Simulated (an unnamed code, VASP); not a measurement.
**LiNbO3 in two plane-wave programs**

Aim: how closely do two programs agree when they are given the same cell, functional and k mesh? The cell is taken from a series of runs on this material, whose earlier steps may have relaxed, scaled, displaced or heated it; both programs get it as it stands.

Method: plane waves, with VASP 6.6.1 beside it; HSE06, in the unnamed code.

### Step 1. Starting point

Symmetry: R3c, No. 161, trigonal system. Conventional cell: a = 5.010 Å, b = 5.010 Å, c = 13.489 Å, α = 90.00°, β = 90.00°, γ = 120.00°. Nearest to Li lie 6 O at 1.95 to 2.16 Å. Nearest to Nb lie 6 O at 1.87 to 2.09 Å. Nearest to O lie 2 Nb at 1.87 to 2.09 Å and 2 Li at 1.95 to 2.16 Å. Farther neighbours and most contacts between anions are not listed.

### Step 2. The unnamed code: single point, HSE06

Unnamed-code runs on PAW files that the input asks for by source.

With cell and atoms fixed, the geometry can't cause a difference; cores, projectors, grids and the points listed under the comparison can.

Contents of input.yaml:

```yaml
crystal:
  lattice:
    - [2.5051942986, 1.446374601, 4.4962781441]
    - [-2.5051942986, 1.446374601, 4.4962781441]
    - [0.0, -2.8927492069, 4.4962781426]
  atoms:
    - { symbol: Li, position: [0.7161062721, 0.7161062721, 0.7161062721] }
    - { symbol: Li, position: [0.2161062721, 0.2161062721, 0.2161062721] }
    - { symbol: Nb, position: [1.000174467, 1.000174467, 1.000174467] }
    - { symbol: Nb, position: [0.500174467, 0.500174467, 0.500174467] }
    - { symbol: O, position: [0.2860106933, 0.6226578921, 0.9032356755] }
    - { symbol: O, position: [0.6226578921, 0.9032356755, 0.2860106933] }
    - { symbol: O, position: [0.9032356755, 0.2860106933, 0.6226578921] }
    - { symbol: O, position: [0.4032356755, 0.1226578921, 0.7860106933] }
    - { symbol: O, position: [0.7860106933, 0.4032356755, 0.1226578921] }
    - { symbol: O, position: [0.1226578921, 0.7860106933, 0.4032356755] }
kpoints:
  mp_grid: { grid: [3, 3, 3] }
hamiltonian:
  xc: hse06
  pseudopotentials: { kind: paw, source: dft }
scf:
  occupations: { method: fixed }
  n_extra_bands: 7
  convergence: { dr2_threshold: 1.0e-09 }
output:
  eigenvalues: true
```

Command:

```console
$ dft run input.yaml --threads 16 --pin off --max-ram 73728MiB --backend cpu --events-out ev --progress --plain --runs-dir out
```

Numbers of over 12 decimals in the logs are rounded to 6 here.

What it wrote:

```text
scf.n_extra_bands = 7 over 34 filled bands (N_el = 68.0): the run solves 41 bands
Engine: dft, aarch64-unknown-linux-gnu
Pseudopotentials: kind: paw
Pseudopotential: Li, paw, valence charge 3, recommended cutoff 780 eV (normal), Li.paw
Pseudopotential: Nb, paw, valence charge 13, recommended cutoff 708 eV (normal), Nb.paw
Pseudopotential: O, paw, valence charge 6, recommended cutoff 930 eV (normal), O.paw
Functional definition: HSE06
  parameter a = 0.25
  parameter omega = 0.11/bohr
  exchange = pbe_x - a*pbe_x_sr(omega) + a*exact_x_sr(omega)
  correlation = pbe_c
davidson cushion auto → on  (no smearing: the cushion is to keep the highest requested band from converging to the state above it; pin scf.eigensolver.cushion to override)
Crystal: 10 atoms, lattice volume = 97.752 Å³
Basis set: ecut = 930 eV, 6311 PW (Γ)
Bands: 41, of which v1, the nominal top of the filled ones, is band 34 counted from 1 (33 counted from 0)
Symmetry: 6 space group operations
Space group: R3c (ITA 161), of the structure as read, at distance tolerance 4.6e-5 Å
k-points: 6 of 27 (time reversal used)
Non-local potential: Li, projectors of the file, l = 0: 2, l = 1: 1, l = 2: 2
Non-local potential: Nb, projectors of the file, l = 0: 3, l = 1: 3, l = 2: 3, l = 3: 2
Non-local potential: O, projectors of the file, l = 0: 2, l = 1: 2, l = 2: 1
PAW form: soft (Blöchl's): semilocal exchange-correlation on the pseudo side does not see the compensation charge
PAW frozen core: Nb, regenerated for the run's functional, and the local potential with it (the file was generated under x = pbe(κ = 0.804, μ = 0.219515), c = pbe(β = 0.066725))
PAW frozen core: O, regenerated for the run's functional, and the local potential with it (the file was generated under x = pbe(κ = 0.804, μ = 0.219515), c = pbe(β = 0.066725))
PAW one-centre angular grid: Li, 110 points (default); XC on 64 Gauss nodes
PAW one-centre angular grid: Nb, 590 points (default); XC on 64 Gauss nodes
PAW one-centre angular grid: O, 110 points (default); XC on 64 Gauss nodes
Initial density: superposition of atomic densities (chi_scale 0.1, normalization cell, long waves kept (reshape's long-wave potential 0.00 eV rms))
Initial wavefunctions: pseudopotential atomic-orbital guess
Functional: x = pbe(κ = 0.804, μ = 0.219515), c = pbe(β = 0.066725), warm-up for x = pbe(κ = 0.804, μ = 0.219515) + 0.25 (exact − pbe) at short range (hse, ω = 0.207870 Å⁻¹), c = pbe(β = 0.066725); HSE06 as pw.x's `hse` composes it (authors' and Libxc's form: `xc: wpbeh`)
SCF iter   1: F=—  HF=-12950.394120 eV  |F-HF|=—  |Δ(HF+E_count)|=         —  Δρ=1.09e-1  dr2=1.15e1  ethr=1.00e-1  ⟨swp⟩=4.0  Hψ=762  notcnv=0
preconditioner: auto → none  [insulator: Δε(μ)=5.246 eV  Ē_g=16.625 eV  n_scr=26 (ndim 8)  ℏωp=29.1 eV  f_vac=0.000]
SCF iter   2: F=—  HF=-12950.087126 eV  |F-HF|=—  |Δ(HF+E_count)|=   3.07e-1  Δρ=1.15e-1  dr2=1.14e1  ethr=1.69e-2  ⟨swp⟩=3.7  Hψ=705  notcnv=0  defer=3
iter 3 solved again at ethr=8.01e-4 eV; its pass at ethr=1.68e-2 eV (dr2=5.44e-1 eV) is discarded
SCF iter   3: F=—  HF=-12947.997787 eV  |F-HF|=—  |Δ(HF+E_count)|=    2.09e0  Δρ=2.89e-2  dr2=5.38e-1  ethr=8.01e-4  ⟨swp⟩=2.2  Hψ=1131  notcnv=0
SCF iter   4: F=—  HF=-12947.963370 eV  |F-HF|=—  |Δ(HF+E_count)|=   3.44e-2  Δρ=5.80e-3  dr2=3.05e-2  ethr=7.91e-4  ⟨swp⟩=3.0  Hψ=580  notcnv=0
SCF iter   5: F=—  HF=-12947.962211 eV  |F-HF|=—  |Δ(HF+E_count)|=   1.16e-3  Δρ=2.37e-3  dr2=5.92e-3  ethr=4.48e-5  ⟨swp⟩=3.0  Hψ=578  notcnv=0
SCF iter   6: F=-12947.960865 eV  HF=-12947.961362 eV  |F-HF|=4.96e-4  |Δ(HF+E_count)|=   8.50e-4  Δρ=6.48e-4  dr2=5.70e-4  ethr=8.70e-6  ⟨swp⟩=3.0  Hψ=590  notcnv=0
SCF 1 stopped early in 6 iterations: F = -12947.960865 eV  dr2 = 5.70e-4
  greatest PAW one-centre occupation: 0.978 electrons in one spin orbital (limit 2), on the Nb atom at site 3 (counted from 0), in its partial waves of l = 0
Initial density: handed on by an earlier stage of this run
Initial wavefunctions: those handed on with the density
Functional: x = pbe(κ = 0.804, μ = 0.219515) + 0.25 (exact − pbe) at short range (hse, ω = 0.207870 Å⁻¹), c = pbe(β = 0.066725); HSE06 as pw.x's `hse` composes it (authors' and Libxc's form: `xc: wpbeh`)
Exchange kernel: α = 0.2500, screened, ω = 0.2079 Å⁻¹, Wigner–Seitz truncation, v(0) = 1021.6988 eV·Å³, q-mesh 3×3×3, nearest image of the exchange supercell L = 15.03 Å, pair-density grid 30×30×30, without the augmentation charges, whose exchange is taken in its separable form by FFT convolution over the k-point mesh (sized by the pseudopotential files, 45×45×45 at the most), smooth part of the exact exchange by density-matrix convolution
Frozen-core exchange: fock
SCF iter   1: F=—  HF=-12951.533511 eV  |F-HF|=—  |Δ(HF+E_count)|=         —  Δρ=1.89e-2  dr2=5.93e-1  ethr=8.38e-6  ⟨swp⟩=6.0  Hψ=1240  notcnv=0
preconditioner: auto → none  [insulator: Δε(μ)=5.637 eV  Ē_g=13.330 eV  n_scr=26 (ndim 8)  ℏωp=26.0 eV  f_vac=0.011]
SCF iter   2: F=—  HF=-12951.364109 eV  |F-HF|=—  |Δ(HF+E_count)|=   1.69e-1  Δρ=3.93e-3  dr2=2.24e-2  ethr=8.38e-6  ⟨swp⟩=5.0  Hψ=980  notcnv=0
SCF iter   3: F=—  HF=-12951.394602 eV  |F-HF|=—  |Δ(HF+E_count)|=   3.05e-2  Δρ=2.29e-3  dr2=6.89e-3  ethr=8.38e-6  ⟨swp⟩=3.0  Hψ=780  notcnv=0
[...]
SCF iter   5: F=—  HF=-12951.393276 eV  |F-HF|=—  |Δ(HF+E_count)|=   5.35e-4  Δρ=4.44e-4  dr2=1.51e-4  ethr=6.72e-8  ⟨swp⟩=4.0  Hψ=873  notcnv=0
SCF iter   6: F=-12951.393228 eV  HF=-12951.393239 eV  |F-HF|=1.14e-5  |Δ(HF+E_count)|=   3.70e-5  Δρ=9.80e-5  dr2=1.32e-5  ethr=6.72e-8  ⟨swp⟩=3.0  Hψ=703  notcnv=0
SCF 2 stopped early in 6 iterations: F = -12951.393228 eV  dr2 = 1.32e-5
  greatest PAW one-centre occupation: 0.974 electrons in one spin orbital (limit 2), on the Nb atom at site 3 (counted from 0), in its partial waves of l = 0
hybrid outer 1: dexx = +3.901e-2 eV, tail = 3.89e-5 eV
Exchange kernel: α = 0.2500, screened, ω = 0.2079 Å⁻¹, Wigner–Seitz truncation, v(0) = 1021.6988 eV·Å³, q-mesh 3×3×3, nearest image of the exchange supercell L = 15.03 Å, pair-density grid 30×30×30, without the augmentation charges, whose exchange is taken in its separable form by FFT convolution over the k-point mesh (sized by the pseudopotential files, 45×45×45 at the most), smooth part of the exact exchange by density-matrix convolution
Frozen-core exchange: fock
SCF iter   1: F=—  HF=-12951.393087 eV  |F-HF|=—  |Δ(HF+E_count)|=         —  Δρ=9.14e-5  dr2=6.63e-6  ethr=2.86e-7  ⟨swp⟩=2.3  Hψ=549  notcnv=0
preconditioner: auto → none  [insulator: Δε(μ)=5.187 eV  Ē_g=12.954 eV  n_scr=26 (ndim 8)  ℏωp=26.0 eV  f_vac=0.013]
iter 2 solved again at ethr=3.42e-11 eV; its pass at ethr=9.51e-9 eV (dr2=2.32e-8 eV) is discarded
SCF iter   2: F=—  HF=-12951.393085 eV  |F-HF|=—  |Δ(HF+E_count)|=   1.52e-6  Δρ=1.33e-5  dr2=1.25e-7  ethr=3.42e-11  ⟨swp⟩=4.0  Hψ=1518  notcnv=0
SCF iter   3: F=—  HF=-12951.393086 eV  |F-HF|=—  |Δ(HF+E_count)|=   6.61e-7  Δρ=1.93e-5  dr2=4.19e-7  ethr=3.42e-11  ⟨swp⟩=5.7  Hψ=863  notcnv=0
SCF iter   4: F=—  HF=-12951.393086 eV  |F-HF|=—  |Δ(HF+E_count)|=   9.88e-8  Δρ=5.80e-6  dr2=4.91e-8  ethr=3.42e-11  ⟨swp⟩=3.7  Hψ=741  notcnv=0
SCF iter   5: F=—  HF=-12951.393086 eV  |F-HF|=—  |Δ(HF+E_count)|=   1.19e-8  Δρ=6.08e-7  dr2=1.95e-9  ethr=3.42e-11  ⟨swp⟩=3.0  Hψ=686  notcnv=0
SCF iter   6: F=—  HF=-12951.393086 eV  |F-HF|=—  |Δ(HF+E_count)|=   1.01e-8  Δρ=1.65e-6  dr2=2.37e-9  ethr=1.59e-12 (applied; sched 1.00e-12)  ⟨swp⟩=6.7  Hψ=850  notcnv=0
SCF iter   7: F=-12951.393086 eV  HF=-12951.393086 eV  |F-HF|=2.91e-11  |Δ(HF+E_count)|=  6.18e-10  Δρ=1.79e-7  dr2=1.10e-10  ethr=1.34e-12 (applied; sched 1.00e-12)  ⟨swp⟩=3.0  Hψ=715  notcnv=0
SCF 3 converged in 7 iterations: F = -12951.393086 eV  dr2 = 1.10e-10
hybrid outer 2: dexx = +6.382e-7 eV, tail = 1.63e-9 eV, Δε = 3.53e-3 eV (about 3.05e-5 eV left of the loop's levels)
hybrid SCF converged: 2 outer / 13 inner (+6 warm-up), last move |dexx| = 6.38e-7 eV, tail = 1.63e-9 eV
Stability not checked: this state was not tested for a lower state beside it, because the functional holds exact exchange (a hybrid, or Hartree-Fock), whose exchange loop this test does not read (fock_operator; see scf.lower_state_search)
Free energy (F): -12951.393086 eV
Frozen-core exchange: fock
Harris-Foulkes:  -12951.393086 eV  (|F-HF|=2.91e-11)
Internal energy: -12951.393086 eV  (E = F + TS)
E sigma→0 (E₀):  -12951.393086 eV
Fermi energy:    7.182618 eV
--- Per-component energies (eV) ---
  E_band       = -596.717164
  E_kinetic    = 2526.940858
  E_local      = -5309.741378  (includes V_loc(G=0)·N_el)
  E_nonlocal   = 1143.236358
  E_hartree    = 1346.594054
  E_xc         = -788.029446
  E_vxc        = -969.055750  (∫ρ·V_xc dr)
  E_exx        = -213.226583  (= α·E_x^exact, valence–valence)
  E_paw        = -6993.150836  (= ΣΔE_a)
  E_vpaw       = -254.832192  (= ΣTr[D̂ρ^β])
  E_aug_tail   = 0.000117  (compensation charges beyond the density's cutoff)
  E_ewald      = -4663.025902
  E_core_change = -0.990327  (= ΣΔE_core)
  E_smearing   = -0.000000  (= −TS)
  E_closure    = 0.000000  (closes the sum)
  Σ components = -12951.393086   (vs F -12951.393086, Δ=0.00e0)
--- Band table (eV; the first three rows and the last of 6) ---
  k-point 0: bands = [... 30 lower, 6.5073, 6.7616, 7.1826, 7.1826, 12.5240, 12.5240, 12.9159, 14.0558, ... 3 higher]
  k-point 1: bands = [... 30 lower, 6.7048, 6.8175, 7.0220, 7.1498, 12.4760, 12.7314, 13.3823, 13.6557, ... 3 higher]
  k-point 2: bands = [... 30 lower, 6.4611, 6.7620, 6.8067, 6.9956, 12.5919, 12.9114, 13.3797, 13.5096, ... 3 higher]
  k-point 5: bands = [... 30 lower, 6.5728, 6.6273, 6.7639, 7.0845, 12.9218, 13.0107, 13.5709, 13.8695, ... 3 higher]
```

It took 13 s on 16 threads of Arm Neoverse V2, shared host; peak memory 4.2 GiB.

Reading the cycles: dr2 is the Hartree energy of the density residual (eV), the measure of convergence; HF is the Harris–Foulkes estimate of the energy, which meets the free energy F at convergence.

### Step 3. VASP: single point, HSE06

The same cell, functional and mesh now go to VASP, with its own data sets.

Lines of VASP's logs that name or quote its potential files are left out.

The run reads the wave functions of an earlier VASP run, which isn't shown here.

Contents of INCAR:

```
SYSTEM = LiNbO3
PREC = Accurate
ENCUT = 650
EDIFF = 1E-06
NELM = 100
ISMEAR = 0
SIGMA = 0.01
LREAL = .FALSE.
ALGO = Normal
LHFCALC = .TRUE.
AEXX = 0.25
GGA = PE
HFSCREEN = 0.208
LASPH = .TRUE.
NBANDS = 44
PRECFOCK = Fast
LORBIT = 11
LWAVE = .FALSE.
LCHARG = .FALSE.
ISIF = 2
```

Contents of POSCAR:

```
LiNbO3
1.0
    2.5051942986      1.4463746010      4.4962781441
   -2.5051942986      1.4463746010      4.4962781441
    0.0000000000     -2.8927492069      4.4962781426
Li Nb O
2 2 6
Direct
    0.7161062721      0.7161062721      0.7161062721
    0.2161062721      0.2161062721      0.2161062721
    0.0001744670      0.0001744670      0.0001744670
    0.5001744670      0.5001744670      0.5001744670
    0.2860106933      0.6226578921      0.9032356755
    0.6226578921      0.9032356755      0.2860106933
    0.9032356755      0.2860106933      0.6226578921
    0.4032356755      0.1226578921      0.7860106933
    0.7860106933      0.4032356755      0.1226578921
    0.1226578921      0.7860106933      0.4032356755
```

Contents of KPOINTS:

```
Automatic mesh
0
Gamma
3 3 3
0 0 0
```

The projector-augmented-wave data sets are Li_sv, Nb_sv and O (PBE family, release 64).

Command:

```console
$ export OMP_NUM_THREADS=3
$ mpirun -np 1 vasp_std
```

What it wrote:

```text
[banner, memory and clock lines left out]
running    1 mpi-ranks, on    1 nodes
 distrk:  each k-point on    1 cores,    1 groups
 distr:  one band on    1 cores,    1 groups
 Offloading initialized ...    1 GPUs detected
 POSCAR found type information on POSCAR LiNbO
 POSCAR found :  3 types and      10 ions
 LDA part: xc-table for (Slater+PW92), standard interpolation
 found WAVECAR, reading the header
 POSCAR, INCAR and KPOINTS ok, starting setup
 FFT: planning ... GRIDC
 FFT: planning ... GRID_SOFT
 FFT: planning ... GRID
 reading WAVECAR
 the WAVECAR file was read successfully
 initial charge from wavefunction
 entering main loop
       N       E                     dE             d eps       ncg     rms          rms(c)
DAV:   1    -0.966147101801E+02   -0.96615E+02   -0.17328E+00   784   0.122E+01    0.344E+00
DAV:   2    -0.964880290317E+02    0.12668E+00   -0.29974E-01   712   0.510E+00    0.149E+00
DAV:   3    -0.964902680396E+02   -0.22390E-02   -0.70892E-02   744   0.200E+00    0.813E-01
DAV:   4    -0.964865987464E+02    0.36693E-02   -0.15718E-02   640   0.817E-01    0.390E-01
DAV:   5    -0.964866284646E+02   -0.29718E-04   -0.48376E-03   800   0.361E-01    0.227E-01
DAV:   6    -0.964865513261E+02    0.77138E-04   -0.42995E-04   960   0.133E-01    0.125E-01
DAV:   7    -0.964865295616E+02    0.21765E-04   -0.89202E-05   792   0.591E-02    0.742E-02
DAV:   8    -0.964865246083E+02    0.49533E-05   -0.14045E-05   736   0.317E-02    0.454E-02
DAV:   9    -0.964865243410E+02    0.26737E-06   -0.70177E-06   624   0.209E-02
   1 F= -.96486524E+02 E0= -.96486524E+02  d E =-.294223E-73
```

[end of part 1 of 2]

[Lines on the potential files, build, host, timing and source positions are cut from VASP's logs without a mark.]

[Logs are printed without paths, hosts, clocks, repeated set-up lines and the standing remarks that a program may print on its own settings, such as how far it seeks lower states.]

[Hosts, paths, dates, database ids (printed as entryN), source tags and the programs' standing remarks are cut or masked in the printed files.]

[VASP runs that did not converge can be left out without a line of their own.]
